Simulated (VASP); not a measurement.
# MgPd (R3m) in VASP: a series of runs

Runs on MgPd. Level: r2SCAN. Tasks: single point.

Everything below comes from runs of VASP 6.6.1. Logs are shortened: lines on timing, memory, paths and dates and some standing lists are left out, and cuts for length are marked.

### Step 1. The cell of the first run

Symmetry: R3m, No. 160, trigonal system. The conventional cell has a = 4.469 Å, b = 4.469 Å, c = 5.473 Å, α = 90.00°, β = 90.00°, γ = 120.00°. Mg (site symmetry 3m) has 8 Pd at 2.71 to 2.76 Å and 6 Mg at 3.16 Å within 3.6 Å. Within 3.6 Å of Pd (site symmetry 3m) lie 8 Mg at 2.71 to 2.76 Å and 6 Pd at 3.16 Å.

### Step 2. Single point, r2SCAN

File POSCAR:

```
MgPd
1.0
    3.1600000000      0.0000000000      0.0000000000
    0.0000000000      3.1600000000      0.0000000000
    0.0000000000      0.0000000000      3.1600000000
Mg Pd
1 1
Direct
   -0.0045676445     -0.0045676445     -0.0045676445
    0.5000000000      0.5000000000      0.5000000000
```

File INCAR.step1:

```
SYSTEM = MgPd
PREC     = Accurate       ! precision mode
ENCUT    = 520            ! plane-wave cutoff, eV
ISMEAR   = 0              ! smearing method
SIGMA    = 0.15           ! smearing width, eV
LREAL    = .False.        ! projectors in reciprocal space
LASPH    = .True.         ! aspherical terms in the spheres
NELM     = 100            ! most SCF steps
NBANDS   = 13             ! bands
GGA      = PE             ! functional
ALGO     = Normal         ! electronic algorithm
EDIFF    = 1E-4           ! SCF threshold, eV
LWAVE    = .True.         ! write WAVECAR
LCHARG   = .False.        ! write CHGCAR
```

File INCAR.step2:

```
SYSTEM = MgPd
PREC     = Accurate       ! precision mode
ENCUT    = 520            ! plane-wave cutoff, eV
EDIFF    = 1E-7           ! SCF threshold, eV
ISMEAR   = 0              ! smearing method
SIGMA    = 0.15           ! smearing width, eV
LREAL    = .False.        ! projectors in reciprocal space
LASPH    = .True.         ! aspherical terms in the spheres
NELM     = 100            ! most SCF steps
ALGO     = Normal         ! electronic algorithm
ISIF     = 2              ! what is computed and relaxed
LWAVE    = .False.        ! write WAVECAR
LCHARG   = .False.        ! write CHGCAR
METAGGA  = R2SCAN         ! meta-GGA
LMIXTAU  = .True.       
NBANDS   = 13             ! bands
ISTART   = 1
```

File KPOINTS:

```
regular mesh
0
Gamma
  16 16 16
  0 0 0
```

Potentials or basis: VASP PAW PBE potentials, release 64 (Mg, Pd).

Launch:

```
$ cat potpaw_PBE.64/Mg/POTCAR potpaw_PBE.64/Pd/POTCAR > POTCAR
$ cp INCAR.step1 INCAR
$ mpirun -np 1 vasp_std > vasp.out
$ cp INCAR.step2 INCAR
$ mpirun -np 1 vasp_std > vasp.out
```

OUTCAR:

```text
SYSTEM = MgPd
   PREC = Accurate
   ENCUT = 520
   EDIFF = 1E-7
   ISMEAR = 0
   LREAL = .False.
   LASPH = .True.
   NELM = 100
   ISIF = 2
   METAGGA = R2SCAN
   ISTART = 1

 ion  position               nearest neighbor table
   1  0.995  0.995  0.995-   2 2.71   2 2.73   2 2.73   2 2.73   2 2.75   2 2.75   2 2.75   2 2.76

   2  0.500  0.500  0.500-   1 2.71   1 2.73   1 2.73   1 2.73   1 2.75   1 2.75   1 2.75   1 2.76

  LATTYP: Found a simple cubic cell.
 ALAT       =     3.1600000000

  Lattice vectors:

 A1 = (   3.1600000000,   0.0000000000,   0.0000000000)
 A2 = (   0.0000000000,   3.1600000000,   0.0000000000)
 A3 = (   0.0000000000,   0.0000000000,   3.1600000000)

Analysis of symmetry for initial positions (statically):
=====================================================================
 Subroutine PRICEL returns:
 Original cell was already a primitive cell.

 Routine SETGRP: Setting up the symmetry group for a
 simple cubic supercell.

 Subroutine GETGRP returns: Found  6 space group operations
 (whereof  6 operations were pure point group operations)
 out of a pool of 48 trial point group operations.

The static configuration has the point symmetry C_3v.

Analysis of symmetry for dynamics (positions and initial velocities):
=====================================================================
 Subroutine PRICEL returns:
 Original cell was already a primitive cell.

 Routine SETGRP: Setting up the symmetry group for a
 simple cubic supercell.

 Subroutine GETGRP returns: Found  6 space group operations
 (whereof  6 operations were pure point group operations)
 out of a pool of 48 trial point group operations.

The dynamic configuration has the point symmetry C_3v.

 Subroutine INISYM returns: Found  6 space group operations
 (whereof  6 operations are pure point group operations),
 and found     1 'primitive' translations

----------------------------------------------------------------------------------------

                                     Primitive cell

  volume of cell :      31.5545

  direct lattice vectors                    reciprocal lattice vectors
     3.160000000  0.000000000  0.000000000     0.316455696  0.000000000  0.000000000
     0.000000000  3.160000000  0.000000000     0.000000000  0.316455696  0.000000000
     0.000000000  0.000000000  3.160000000     0.000000000  0.000000000  0.316455696

  length of vectors
     3.160000000  3.160000000  3.160000000     0.316455696  0.316455696  0.316455696

  position of ions in fractional coordinates (direct lattice)
     0.995432356  0.995432356  0.995432356
     0.500000000  0.500000000  0.500000000

  ion indices of the primitive-cell ions
   primitive index   ion index
                 1           1
                 2           2

----------------------------------------------------------------------------------------

 KPOINTS: regular mesh

Automatic generation of k-mesh.
 Grid dimensions read from file:
 generate k-points for:   16   16   16

 Generating k-lattice:

  Cartesian coordinates                     Fractional coordinates (reciprocal lattice)
     0.019778481  0.000000000  0.000000000     0.062500000  0.000000000  0.000000000
     0.000000000  0.019778481  0.000000000     0.000000000  0.062500000  0.000000000
     0.000000000  0.000000000  0.019778481     0.000000000  0.000000000  0.062500000

  Length of vectors
     0.019778481  0.019778481  0.019778481

  Shift w.r.t. Gamma in fractional coordinates (k-lattice)
     0.000000000  0.000000000  0.000000000

 Subroutine IBZKPT returns following result:
 ===========================================

 Found    417 irreducible k-points:

 Following reciprocal coordinates:
            Coordinates               Weight
  0.000000  0.000000  0.000000      1.000000
  0.062500  0.000000  0.000000      6.000000
  0.125000  0.000000  0.000000      6.000000
  0.187500  0.000000  0.000000      6.000000
  0.250000  0.000000  0.000000      6.000000
  0.312500  0.000000  0.000000      6.000000
[... 16 lines left out ...]
 -0.062500  0.437500  0.000000     12.000000
  0.500000  0.062500  0.000000     12.000000
 [... further k-points ...]
   k-points           NKPTS =    417   k-points in BZ     NKDIM =    417   number of bands    NBANDS=     13
   number of dos      NEDOS =    301   number of ions     NIONS =      2
   total plane-waves  NPLWV =  13824
   dimension x,y,z NGX =    24 NGY =   24 NGZ =   24
   dimension x,y,z NGXF=    48 NGYF=   48 NGZF=   48
   ions per type =               1   1
   NGX,Y,Z   is equivalent  to a cutoff of  12.63, 12.63, 12.63 a.u.
   NGXF,Y,Z  is equivalent  to a cutoff of  25.25, 25.25, 25.25 a.u.
 SYSTEM =  MgPd
   PREC   = accura    normal or accurate (medium, high low for compatibility)
   ISTART =      1    job   : 0-new  1-cont  2-samecut
   ICHARG =      0    charge: 1-file 2-atom 10-const
   ISPIN  =      1    spin polarized calculation?
   LNONCOLLINEAR =      F non collinear calculations
   LSORBIT =      F    spin-orbit coupling
   LASPH  =      T    aspherical Exc in radial PAW
   ENCUT  =  520.0 eV  38.22 Ry    6.18 a.u.   5.88  5.88  5.88*2*pi/ulx,y,z
   NELM   =    100;   NELMIN=  2; NELMDL=  0     # of ELM steps
   EDIFF  = 0.1E-06   stopping-criterion for ELM
   LREAL  =      F    real-space projection
   EDIFFG = 0.1E-05   stopping-criterion for IOM
   NSW    =      0    number of steps for IOM
   IBRION =     -1    ionic relax: 0-MD 1-quasi-New 2-CG
   NFREE  =      0    steps in history (QN), initial steepest desc. (CG)
   ISIF   =      2    stress and relaxation
   ISYM   =      2    0-nonsym 1-usesym 2-fastsym
   POTIM  = 0.5000    time-step for ionic-motion
   TEBEG  =    0.0;   TEEND  =   0.0 temperature during run
   PSTRESS=    0.0 pullay stress
   NELECT =      12.0000    total number of electrons
   NUPDOWN=      -1.0000    fix difference up-down
   EMIN   =  10.00;   EMAX   =-10.00  energy-range for DOS
   EFERMI =   0.00;   METHOD = LEGACY
   ISMEAR =     0;   SIGMA  =   0.15  broadening in eV -4-tet -1-fermi 0-gaus
   EFERMI_NEDOS =   21; number of points for ismear=-14 and -15
   IALGO  =     38    algorithm
   IMIX   =      4    mixing-type and parameters
     AMIX     =   0.40;   BMIX     =  1.00
     AMIX_MAG =   1.60;   BMIX_MAG =  1.00
  volume/ion in A,a.u.               =      15.78       106.47
  Fermi-wavevector in a.u.,A,eV,Ry     =   1.186082  2.241371 19.140557  1.406791
  Thomas-Fermi vector in A             =   2.322263
   LORBIT       =      0    0 simple, 1 ext, 2 COOP (PROOUT), +10 PAW based schemes
   METAGGA = R2SCAN    functional components
   LHFCALC =     F    Hartree Fock is set to
   AEXX    =    0.0000 exact exchange contribution
   IVDW    =     0    specifies the selected vdW correction
   LEPSILON=     F    determine dielectric tensor
   LRPA    =     F    only Hartree local field effects (RPA)
 non-spin polarized calculation
 Gauss-broadening in eV      SIGMA  =   0.15
  energy-cutoff  :      520.00
  volume of cell :       31.55
 maximum number of plane-waves:       876
   NGX = 11   NGY = 11   NGZ = 11

 number of electron      12.0000002 magnetization

 Free energy of the ion-electron system (eV)
  ---------------------------------------------------
  ext. energy  EPLUGINS =         0.00000000
  ---------------------------------------------------
  free energy    TOTEN  =       -28.56547886 eV

  energy without entropy =      -28.55747681  energy(sigma->0) =      -28.56147784

 E-fermi :   6.7366     XC(G=0): -12.0643

 val. band max:        6.7169570720   @ k =  -0.0625   0.4375   0.0625
 cond. band min:       6.7513600523   @ k =   0.4375   0.1250   0.0000
 fundamental gap:      0.0344029802
 Fermi energy:         6.7366430488

 k-point     1 :       0.0000    0.0000    0.0000
  band No.  band energies     occupation
      1      -1.2911      2.00000
      2       2.4588      2.00000
      3       2.4588      2.00000
      4       4.5100      2.00000
      5       4.5108      2.00000
      6       4.5108      2.00000
      7      14.2387      0.00000
      8      14.2387      0.00000
      9      14.2410      0.00000
     10      16.9405      0.00000
     11      16.9405      0.00000
     12      22.3043      0.00000
     13      27.1461      0.00000

 k-point     2 :       0.0625    0.0000    0.0000
  band No.  band energies     occupation
      1      -1.2228      2.00000
      2       2.4729      2.00000
      3       2.4874      2.00000
      4       4.4758      2.00000
      5       4.4762      2.00000
      6       4.5143      2.00000
      7      13.5714      0.00000
      8      14.3324      0.00000
      9      14.3346      0.00000
     10      16.8925      0.00000
     11      17.5005      0.00000
     12      22.5376      0.00000
     13      26.7727      0.00000

 k-point     3 :       0.1250    0.0000    0.0000
  band No.  band energies     occupation
      1      -1.0207      2.00000
      2       2.5133      2.00000
      3       2.5694      2.00000
      4       4.3797      2.00000
      5       4.3801      2.00000
      6       4.5251      2.00000
      7      12.3020      0.00000
      8      14.6048      0.00000
      9      14.6069      0.00000
     10      16.7542      0.00000
     11      18.4210      0.00000
     12      23.2633      0.00000
     13      25.9188      0.00000
[... 305 lines left out ...]
 k-point    23 :      -0.0625    0.4375    0.0000
  band No.  band energies     occupation
      1       1.3179      2.00000
      2       2.8628      2.00000
      3       3.0261      2.00000
      4       3.7453      2.00000
      5       3.8950      2.00000
      6       4.5741      2.00000
      7       6.6962      1.29715
      8      15.5269      0.00000
      9      17.0110      0.00000
     10      17.5639      0.00000
     11      20.4883      0.00000
     12      21.0876      0.00000
     13      21.9936      0.00000

 k-point    24 :       0.5000    0.0625    0.0000
  band No.  band energies     occupation
      1       1.5145      2.00000
      2       2.8810      2.00000
      3       2.9862      2.00000
      4       3.7185      2.00000
      5       3.9266      2.00000
      6       4.5781      2.00000
      7       6.4112      1.99785
      8      15.5337      0.00000
      9      17.1609      0.00000
     10      17.8276      0.00000
     11      20.2358      0.00000
     12      20.7689      0.00000
     13      22.3656      0.00000

 [... further k-points ...]
[... 5 lines left out ...]
  --------------------------------------------------------------------------------------
  -------------------------------------------------------------------------------------
  Total       -0.1547251     -0.1547251     -0.1547251      0.0029192      0.0029192      0.0029192
  in kB       -7.8561568     -7.8561568     -7.8561568      0.1482225      0.1482225      0.1482225
  external PRESSURE =      -7.8561568 kB  Pullay stress =       0.0000000 kB

 VOLUME and BASIS-vectors are now :
 -----------------------------------------------------------------------------
  energy-cutoff  :      520.00
  volume of cell :       31.55
      direct lattice vectors                 reciprocal lattice vectors
     3.160000000  0.000000000  0.000000000     0.316455696  0.000000000  0.000000000
     0.000000000  3.160000000  0.000000000     0.000000000  0.316455696  0.000000000
     0.000000000  0.000000000  3.160000000     0.000000000  0.000000000  0.316455696

 POSITION                                       TOTAL-FORCE (eV/Angst)
 -----------------------------------------------------------------------------------
      3.14557      3.14557      3.14557         0.061618      0.061618      0.061618
      1.58000      1.58000      1.58000        -0.061618     -0.061618     -0.061618
 -----------------------------------------------------------------------------------
    total drift:                                0.000638      0.000638      0.000638

  FREE ENERGIE OF THE ION-ELECTRON SYSTEM (eV)
  ---------------------------------------------------
  free  energy   TOTEN  =       -28.5654788639 eV

  energy  without entropy=      -28.5574768086  energy(sigma->0) =      -28.56147784
```

Run time: 2.2 min. Hardware: 1 thread of Intel Xeon 6975P-C (Granite Rapids), shared host; peak memory 0.31 GiB.

What came out:

* Free energy: -28.5655 eV
* Pressure: -0.8 GPa
* Largest force: 0.107 eV/Å
* Band gap on the k mesh: zero (bands 6 and 7 overlap by 3.89 eV)

Forces on the atoms (eV/Å):
```
Mg   0.062  0.062  0.062
Pd  -0.062 -0.062 -0.062
```

Caveat: the cell differs from its parent crystal (all Mg atoms moved +0.025 Å, as atom 1 towards its neighbour atom 2 (Pd) at 2.737 Å); the PAW data sets were made with another functional, which shifts forces and pressure a little.

### Step 3. Single point, r2SCAN

Edit POSCAR of step 2 so:

```diff
@@ -8,3 +8,3 @@
 Direct
-   -0.0045676445     -0.0045676445     -0.0045676445
+    0.0091352891      0.0091352891      0.0091352891
     0.5000000000      0.5000000000      0.5000000000
```

File INCAR.step1:

```
PREC = Accurate
ENCUT = 520
ISMEAR = 0
SIGMA = 0.15
LREAL = False
LASPH = True
NELM = 100
NBANDS = 13
GGA = PE
ALGO = Normal
EDIFF = 1E-4
LWAVE = True
LCHARG = False
```

File INCAR.step2:

```
PREC = Accurate
ENCUT = 520
EDIFF = 1E-7
ISMEAR = 0
SIGMA = 0.15
LREAL = False
LASPH = True
NELM = 100
ALGO = Normal
ISIF = 2
LWAVE = False
LCHARG = False
METAGGA = R2SCAN
LMIXTAU = True
NBANDS = 13
ISTART = 1
```

File KPOINTS:

```
regular mesh
0
Gamma
  16 16 16
```

Potentials or basis: VASP PAW PBE potentials, release 64 (Mg, Pd).

Launch:

```
$ cat potpaw_PBE.64/Mg/POTCAR potpaw_PBE.64/Pd/POTCAR > POTCAR
$ cp INCAR.step1 INCAR
$ mpirun -np 1 vasp_std > vasp.out
$ cp INCAR.step2 INCAR
$ mpirun -np 1 vasp_std > vasp.out
```

Wall time 2.4 min (1 thread of Intel Xeon 6975P-C (Granite Rapids), shared host); peak memory 0.31 GiB.

Results (log left out):

```yaml
Free_energy: -28.5615 eV
Pressure: -0.7 GPa
Largest_force: 0.213 eV/Å
Band_gap_on_the_k_mesh: zero (bands 6 and 7 overlap by 3.88 eV)
```

Forces in eV/Å, atoms in the order of the input:
```
Mg  -0.123 -0.123 -0.123
Pd   0.123  0.123  0.123
```

Stress tensor (GPa, compression positive):
```
-0.72  0.06  0.06
 0.06 -0.72  0.06
 0.06  0.06 -0.72
```

Levels at points of the mesh, in eV from the Fermi level:
```tsv
k point	band 4	band 5	band 6	band 7	band 8	band 9
(0.00, 0.00, 0.00)	-2.23	-2.23	-2.23	7.50	7.50	7.51
(0.50, 0.00, 0.00)	-3.02	-3.02	-2.13	-0.33	8.88	10.96
(0.50, 0.50, 0.00)	-2.90	-1.45	-0.34	-0.34	2.80	5.58
(0.50, 0.50, 0.50)	-1.40	-1.40	3.55	3.55	3.55	7.09
```

Caveat: the cell differs from its parent crystal (all Mg atoms moved -0.050 Å, as atom 1 towards its neighbour atom 2 (Pd) at 2.737 Å); the PAW data sets were made with another functional, which shifts forces and pressure a little.

### Step 4. Single point, r2SCAN

Edit POSCAR of step 3 so:

```diff
@@ -8,3 +8,3 @@
 Direct
-    0.0091352891      0.0091352891      0.0091352891
+    0.0182705781      0.0182705781      0.0182705781
     0.5000000000      0.5000000000      0.5000000000
```

File INCAR.step1:

```
PREC = Accurate
ENCUT = 520
ISMEAR = 0
SIGMA = 0.15
LREAL = F
LASPH = T
NELM = 100
NBANDS = 13
GGA = PE
ALGO = Normal
EDIFF = 1E-4
LWAVE = T
LCHARG = F
```

File INCAR.step2:

```
PREC = Accurate
ENCUT = 520
EDIFF = 1E-6
ISMEAR = 0
SIGMA = 0.15
LREAL = F
LASPH = T
NELM = 100
ALGO = Normal
ISIF = 2
LWAVE = F
LCHARG = T
METAGGA = R2SCAN
LMIXTAU = T
LELF = T
LVHAR = T
NBANDS = 13
ISTART = 1
```

File KPOINTS:

```
Automatic mesh
0
Gamma
  16 16 16
```

Launch:

```
$ cat potpaw_PBE.64/Mg/POTCAR potpaw_PBE.64/Pd/POTCAR > POTCAR
$ cp INCAR.step1 INCAR
$ mpirun -np 1 vasp_std > vasp.out
$ cp INCAR.step2 INCAR
$ mpirun -np 1 vasp_std > vasp.out
```

It took 2.3 min on 1 thread of Intel Xeon 6975P-C (Granite Rapids), shared host; peak memory 0.31 GiB.

It converged, with:

| Quantity | Value |
| --- | --- |
| Free energy | -28.5454 eV |
| Pressure | -0.5 GPa |
| Largest force | 0.432 eV/Å |
| Band gap on the k mesh | zero (bands 6 and 7 overlap by 3.88 eV) |

Forces in eV/Å, atoms in the order of the input:
```
Mg  -0.249 -0.249 -0.249
Pd   0.249  0.249  0.249
```

Stress tensor (GPa, compression positive):
```
-0.46  0.22  0.22
 0.22 -0.46  0.22
 0.22  0.22 -0.46
```

Levels at points of the mesh, in eV from the Fermi level:
```tsv
k point	band 3	band 4	band 5	band 6	band 7	band 8	band 9	band 10
(0.00, 0.00, 0.00)	-4.28	-2.24	-2.23	-2.23	7.49	7.49	7.53	10.23
(0.50, 0.00, 0.00)	-3.57	-3.03	-3.03	-2.13	-0.33	8.90	10.97	10.98
(0.50, 0.50, 0.00)	-2.91	-2.90	-1.45	-0.34	-0.33	2.79	5.57	14.29
(0.50, 0.50, 0.50)	-4.50	-1.41	-1.41	3.54	3.54	3.55	6.92	7.43
```

Caveat: the cell differs from its parent crystal (all Mg atoms moved -0.100 Å, as atom 1 towards its neighbour atom 2 (Pd) at 2.737 Å); the PAW data sets were made with another functional, which shifts forces and pressure a little.

### Step 5. Overview

```tsv
cell	gap on the mesh (eV)	pressure (GPa)	largest force (eV/Å)
as given, atomic positions A	none	-0.8	0.11
as given, atomic positions B	none	-0.7	0.21
as given, atomic positions C	none	-0.5	0.43
```

Alike in all rows: task single point; level r2SCAN; potentials or basis VASP PAW PBE potentials, release 64 (Mg, Pd); no spin polarisation; k mesh 16 × 16 × 16; cutoff (eV) 520; smearing gaussian 0.15 eV.

Caveats: the PAW data sets were made with another functional, which shifts forces and pressure a little.

Total energies depend on the potentials used, so only differences within one code and one set of settings carry meaning.

The gap in the log of VASP goes by the Fermi energy; the results here count the filled bands.